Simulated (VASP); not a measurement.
# YbAl2Ge2 in VASP: single point with PBEsol

Aim: the single point of YbAl2Ge2 with PBEsol.

All numbers are computed with VASP 6.6.1; they aren't measurements. Logs are shortened: lines on timing, memory, paths and dates and some standing lists are left out, and cuts for length are marked.

**1. The cell of the first run**

The typed cell holds 5 atoms: a = 4.235 Å, b = 4.235 Å, c = 7.149 Å, α = 90.00°, β = 90.00°, γ = 60.00°.

**2. Single point, PBEsol**

File INCAR:

```
SYSTEM = YbAl2Ge2
PREC = Accurate ; ENCUT = 520
EDIFF = 1E-6 ; ISMEAR = -1
SIGMA = 0.1 ; LREAL = .False.
LASPH = .True. ; NELM = 100
ALGO = Normal ; ISIF = 2
LWAVE = .False. ; LCHARG = .False.
GGA = PS ; NBANDS = 37
```

File KPOINTS:

```
regular mesh
0
Gamma
  6 6 4
  0 0 0
```

File POSCAR:

```
YbAl2Ge2
1.0
    2.1173410000      3.6673380000      0.0000000000
   -2.1173410000      3.6673380000      0.0000000000
    0.0000000000      0.0000000000      7.1491720000
Yb Ge Al
1 2 2
Direct
    0.0000000000      0.0000000000      0.0000000000
    0.3333000000      0.3334000000      0.7415400000
    0.6667000000      0.6666000000      0.2584600000
    0.3333000000      0.3334000000      0.3680000000
    0.6667000000      0.6666000000      0.6320000000
```

Potentials or basis: VASP PAW PBE potentials, release 64 (Yb, Ge_d, Al).

Launch:

```bash
$ cat potpaw_PBE.64/Yb/POTCAR potpaw_PBE.64/Ge_d/POTCAR potpaw_PBE.64/Al/POTCAR > POTCAR
$ mpirun -np 1 vasp_std > vasp.out
```

OUTCAR:

```text
SYSTEM = YbAl2Ge2
   PREC = Accurate
   ENCUT = 520
   EDIFF = 1E-6
   ISMEAR = -1
   LREAL = .False.
   LASPH = .True.
   NELM = 100
   ISIF = 2
   GGA = PS

 ion  position               nearest neighbor table
   1  0.000  0.000  0.000-   3 3.06   2 3.06   3 3.06   2 3.06   3 3.06   2 3.06
   2  0.333  0.333  0.742-   5 2.57   5 2.57   5 2.57   4 2.67   1 3.06   1 3.06   1 3.06
   3  0.667  0.667  0.258-   4 2.57   4 2.57   4 2.57   5 2.67   1 3.06   1 3.06   1 3.06
   4  0.333  0.333  0.368-   3 2.57   3 2.57   3 2.57   2 2.67   5 3.09   5 3.09   5 3.09
   5  0.667  0.667  0.632-   2 2.57   2 2.57   2 2.57   3 2.67   4 3.09   4 3.09   4 3.09

  LATTYP: Found a hexagonal cell.
 ALAT       =     4.2346783723
 C/A-ratio  =     1.6882443887

  Lattice vectors:

 A1 = (   2.1173410000,  -3.6673380000,   0.0000000000)
 A2 = (   2.1173410000,   3.6673380000,   0.0000000000)
 A3 = (   0.0000000000,   0.0000000000,   7.1491720000)

Analysis of symmetry for initial positions (statically):
=====================================================================
 Subroutine PRICEL returns:
 Original cell was already a primitive cell.

 Routine SETGRP: Setting up the symmetry group for a
 hexagonal supercell.

 Subroutine GETGRP returns: Found  4 space group operations
 (whereof  4 operations were pure point group operations)
 out of a pool of 24 trial point group operations.

The static configuration has the point symmetry C_2h.

Analysis of symmetry for dynamics (positions and initial velocities):
=====================================================================
 Subroutine PRICEL returns:
 Original cell was already a primitive cell.

 Routine SETGRP: Setting up the symmetry group for a
 hexagonal supercell.

 Subroutine GETGRP returns: Found  4 space group operations
 (whereof  4 operations were pure point group operations)
 out of a pool of 24 trial point group operations.

The dynamic configuration has the point symmetry C_2h.

 Subroutine INISYM returns: Found  4 space group operations
 (whereof  4 operations are pure point group operations),
 and found     1 'primitive' translations

----------------------------------------------------------------------------------------

                                     Primitive cell

  volume of cell :     111.0267

  direct lattice vectors                    reciprocal lattice vectors
     2.117341000  3.667338000  0.000000000     0.236145241  0.136338674  0.000000000
    -2.117341000  3.667338000  0.000000000    -0.236145241  0.136338674  0.000000000
     0.000000000  0.000000000  7.149172000     0.000000000  0.000000000  0.139876338

  length of vectors
     4.234678372  4.234678372  7.149172000     0.272677114  0.272677114  0.139876338

  position of ions in fractional coordinates (direct lattice)
     0.000000000  0.000000000  0.000000000
     0.333300000  0.333400000  0.741540000
     0.666700000  0.666600000  0.258460000
     0.333300000  0.333400000  0.368000000
     0.666700000  0.666600000  0.632000000

  ion indices of the primitive-cell ions
   primitive index   ion index
                 1           1
                 2           2
                 3           3
                 4           4
                 5           5

----------------------------------------------------------------------------------------

 KPOINTS: regular mesh

Automatic generation of k-mesh.
 Grid dimensions read from file:
 generate k-points for:    6    6    4

 Generating k-lattice:

  Cartesian coordinates                     Fractional coordinates (reciprocal lattice)
     0.039357540  0.022723112  0.000000000     0.166666667  0.000000000  0.000000000
    -0.039357540  0.022723112  0.000000000     0.000000000  0.166666667  0.000000000
     0.000000000  0.000000000  0.034969085     0.000000000  0.000000000  0.250000000

  Length of vectors
     0.045446186  0.045446186  0.034969085

  Shift w.r.t. Gamma in fractional coordinates (k-lattice)
     0.000000000  0.000000000  0.000000000

 Subroutine IBZKPT returns following result:
 ===========================================

 Found     47 irreducible k-points:

 Following reciprocal coordinates:
            Coordinates               Weight
  0.000000  0.000000  0.000000      1.000000
  0.166667 -0.000000  0.000000      4.000000
 -0.000000  0.166667  0.000000      2.000000
  0.333333 -0.000000  0.000000      4.000000
 -0.000000  0.333333  0.000000      2.000000
  0.500000 -0.000000  0.000000      2.000000
[... 16 lines left out ...]
  0.500000 -0.000000  0.250000      4.000000
 -0.000000  0.500000  0.250000      2.000000
 [... further k-points ...]
   k-points           NKPTS =     47   k-points in BZ     NKDIM =     47   number of bands    NBANDS=     37
   number of dos      NEDOS =    301   number of ions     NIONS =      5
   total plane-waves  NPLWV =  55296
   dimension x,y,z NGX =    32 NGY =   32 NGZ =   54
   dimension x,y,z NGXF=    64 NGYF=   64 NGZF=  108
   ions per type =               1   2   2
   NGX,Y,Z   is equivalent  to a cutoff of  12.56, 12.56, 12.56 a.u.
   NGXF,Y,Z  is equivalent  to a cutoff of  25.13, 25.13, 25.11 a.u.
 SYSTEM =  YbAl2Ge2
   PREC   = accura    normal or accurate (medium, high low for compatibility)
   ISTART =      0    job   : 0-new  1-cont  2-samecut
   ICHARG =      2    charge: 1-file 2-atom 10-const
   ISPIN  =      1    spin polarized calculation?
   LNONCOLLINEAR =      F non collinear calculations
   LSORBIT =      F    spin-orbit coupling
   LASPH  =      T    aspherical Exc in radial PAW
   ENCUT  =  520.0 eV  38.22 Ry    6.18 a.u.   7.87  7.87 13.29*2*pi/ulx,y,z
   NELM   =    100;   NELMIN=  2; NELMDL= -5     # of ELM steps
   EDIFF  = 0.1E-05   stopping-criterion for ELM
   LREAL  =      F    real-space projection
   EDIFFG = 0.1E-04   stopping-criterion for IOM
   NSW    =      0    number of steps for IOM
   IBRION =     -1    ionic relax: 0-MD 1-quasi-New 2-CG
   NFREE  =      0    steps in history (QN), initial steepest desc. (CG)
   ISIF   =      2    stress and relaxation
   ISYM   =      2    0-nonsym 1-usesym 2-fastsym
   POTIM  = 0.5000    time-step for ionic-motion
   TEBEG  =    0.0;   TEEND  =   0.0 temperature during run
   PSTRESS=    0.0 pullay stress
   NELECT =      58.0000    total number of electrons
   NUPDOWN=      -1.0000    fix difference up-down
   EMIN   =  10.00;   EMAX   =-10.00  energy-range for DOS
   EFERMI =   0.00;   METHOD = LEGACY
   ISMEAR =    -1;   SIGMA  =   0.10  broadening in eV -4-tet -1-fermi 0-gaus
   EFERMI_NEDOS =   21; number of points for ismear=-14 and -15
   IALGO  =     38    algorithm
   IMIX   =      4    mixing-type and parameters
     AMIX     =   0.40;   BMIX     =  1.00
     AMIX_MAG =   1.60;   BMIX_MAG =  1.00
  volume/ion in A,a.u.               =      22.21       149.85
  Fermi-wavevector in a.u.,A,eV,Ry     =   1.318484  2.491574 23.652384  1.738401
  Thomas-Fermi vector in A             =   2.448451
   LORBIT       =      0    0 simple, 1 ext, 2 COOP (PROOUT), +10 PAW based schemes
   GGA     = PS    functional components
   LHFCALC =     F    Hartree Fock is set to
   AEXX    =    0.0000 exact exchange contribution
   IVDW    =     0    specifies the selected vdW correction
   LEPSILON=     F    determine dielectric tensor
   LRPA    =     F    only Hartree local field effects (RPA)
 non-spin polarized calculation
  energy-cutoff  :      520.00
  volume of cell :      111.03
 maximum number of plane-waves:      3024
   NGX = 15   NGY = 15   NGZ = 27

 number of electron      57.9999994 magnetization

 Free energy of the ion-electron system (eV)
  ---------------------------------------------------
  ext. energy  EPLUGINS =         0.00000000
  ---------------------------------------------------
  free energy    TOTEN  =       -24.01806226 eV

  energy without entropy =      -23.90065516  energy(sigma->0) =      -23.95935871

 E-fermi :   4.7716     XC(G=0): -10.1549

 val. band max:        4.7428355455   @ k =   0.0000   0.0000   0.2500
 cond. band min:       4.7901140238   @ k =   0.0000  -0.3333   0.2500
 fundamental gap:      0.0472784784
 Fermi energy:         4.7716361166

 k-point     1 :       0.0000    0.0000    0.0000
  band No.  band energies     occupation
      1     -46.9500      2.00000
      2     -19.3624      2.00000
      3     -19.3623      2.00000
      4     -19.3217      2.00000
      5     -19.2700      2.00000
      6     -19.2700      2.00000
[... 29 lines left out ...]
     36       7.5058      0.00000
     37       7.5419      0.00000

 k-point     2 :       0.1667   -0.0000    0.0000
  band No.  band energies     occupation
      1     -46.9496      2.00000
      2     -19.3643      2.00000
      3     -19.3624      2.00000
      4     -19.3453      2.00000
      5     -19.2691      2.00000
      6     -19.2644      2.00000
[... 29 lines left out ...]
     36       7.9166      0.00000
     37       8.7403      0.00000

 k-point     3 :      -0.0000    0.1667    0.0000
  band No.  band energies     occupation
      1     -46.9496      2.00000
      2     -19.3642      2.00000
      3     -19.3625      2.00000
      4     -19.3453      2.00000
      5     -19.2691      2.00000
      6     -19.2644      2.00000
[... 29 lines left out ...]
     36       7.9172      0.00000
     37       8.7408      0.00000

 k-point     4 :       0.3333   -0.0000    0.0000
  band No.  band energies     occupation
      1     -46.9489      2.00000
      2     -19.3844      2.00000
      3     -19.3685      2.00000
      4     -19.3440      2.00000
      5     -19.2671      2.00000
      6     -19.2623      2.00000
[... 29 lines left out ...]
     36       9.4107      0.00000
     37       9.9780      0.00000
[... 683 lines left out ...]
      1     -46.9489      2.00000
      2     -19.3848      2.00000
      3     -19.3686      2.00000
      4     -19.3439      2.00000
      5     -19.2666      2.00000
      6     -19.2617      2.00000
[... 29 lines left out ...]
     36       9.2893      0.00000
     37       9.7256      0.00000

 k-point    23 :       0.5000   -0.0000    0.2500
  band No.  band energies     occupation
      1     -46.9485      2.00000
      2     -19.3965      2.00000
      3     -19.3702      2.00000
      4     -19.3329      2.00000
      5     -19.2701      2.00000
      6     -19.2670      2.00000
[... 29 lines left out ...]
     36       9.5677      0.00000
     37      10.0787      0.00000

 k-point    24 :      -0.0000    0.5000    0.2500
  band No.  band energies     occupation
      1     -46.9485      2.00000
      2     -19.3965      2.00000
      3     -19.3702      2.00000
      4     -19.3329      2.00000
      5     -19.2701      2.00000
      6     -19.2670      2.00000
[... 29 lines left out ...]
     36       9.5678      0.00000
     37      10.0786      0.00000

 [... further k-points ...]

------------------------ aborting loop because EDIFF is reached ----------------------------------------

  FORCE on cell =-STRESS in cart. coord.  units (eV):
  Direction    XX          YY          ZZ          XY          YZ          ZX
  --------------------------------------------------------------------------------------
  -------------------------------------------------------------------------------------
  Total       -1.8432700     -1.8391977     -3.9380462      0.0035230     -0.0011317      0.0019605
  in kB      -26.5994122    -26.5406478    -56.8282008      0.0508389     -0.0163313      0.0282914
  external PRESSURE =     -36.6560869 kB  Pullay stress =       0.0000000 kB

 VOLUME and BASIS-vectors are now :
 -----------------------------------------------------------------------------
  energy-cutoff  :      520.00
  volume of cell :      111.03
      direct lattice vectors                 reciprocal lattice vectors
     2.117341000  3.667338000  0.000000000     0.236145241  0.136338674  0.000000000
    -2.117341000  3.667338000  0.000000000    -0.236145241  0.136338674  0.000000000
     0.000000000  0.000000000  7.149172000     0.000000000  0.000000000  0.139876338

 POSITION                                       TOTAL-FORCE (eV/Angst)
 -----------------------------------------------------------------------------------
      0.00000      0.00000      0.00000         0.000000      0.000000      0.000000
     -0.00021      2.44501      5.30140         0.002512     -0.001450      0.013277
      0.00021      4.88966      1.84777        -0.002512      0.001450     -0.013277
     -0.00021      2.44501      2.63090         0.002423     -0.001399     -0.018787
      0.00021      4.88966      4.51828        -0.002423      0.001399      0.018787
 -----------------------------------------------------------------------------------
    total drift:                                0.000000     -0.000000      0.000000

  FREE ENERGIE OF THE ION-ELECTRON SYSTEM (eV)
  ---------------------------------------------------
  free  energy   TOTEN  =       -24.0180622571 eV

  energy  without entropy=      -23.9006551582  energy(sigma->0) =      -23.95935871
```

Run time: 8.3 min. Hardware: 1 thread of Intel Xeon 8259CL, shared host; peak memory 0.37 GiB.

Results:

| Quantity | Value |
| --- | --- |
| Free energy | -24.0181 eV |
| Pressure | -3.7 GPa |
| Largest force | 0.019 eV/Å |
| Band gap on the k mesh | zero (bands 29 and 30 overlap by 0.79 eV) |

Forces on the atoms (eV/Å):
```
Yb   0.000  0.000  0.000
Ge   0.003 -0.001  0.013
Ge  -0.003  0.001 -0.013
Al   0.002 -0.001 -0.019
Al  -0.002  0.001  0.019
```

Caveat: the cell stands under tension; the PAW data sets were made with another functional, which shifts forces and pressure a little; spin-orbit coupling is left out, which moves the levels of the heavy elements. Spin polarisation is off, so any magnetic state and its effect on volume and gap are missing.
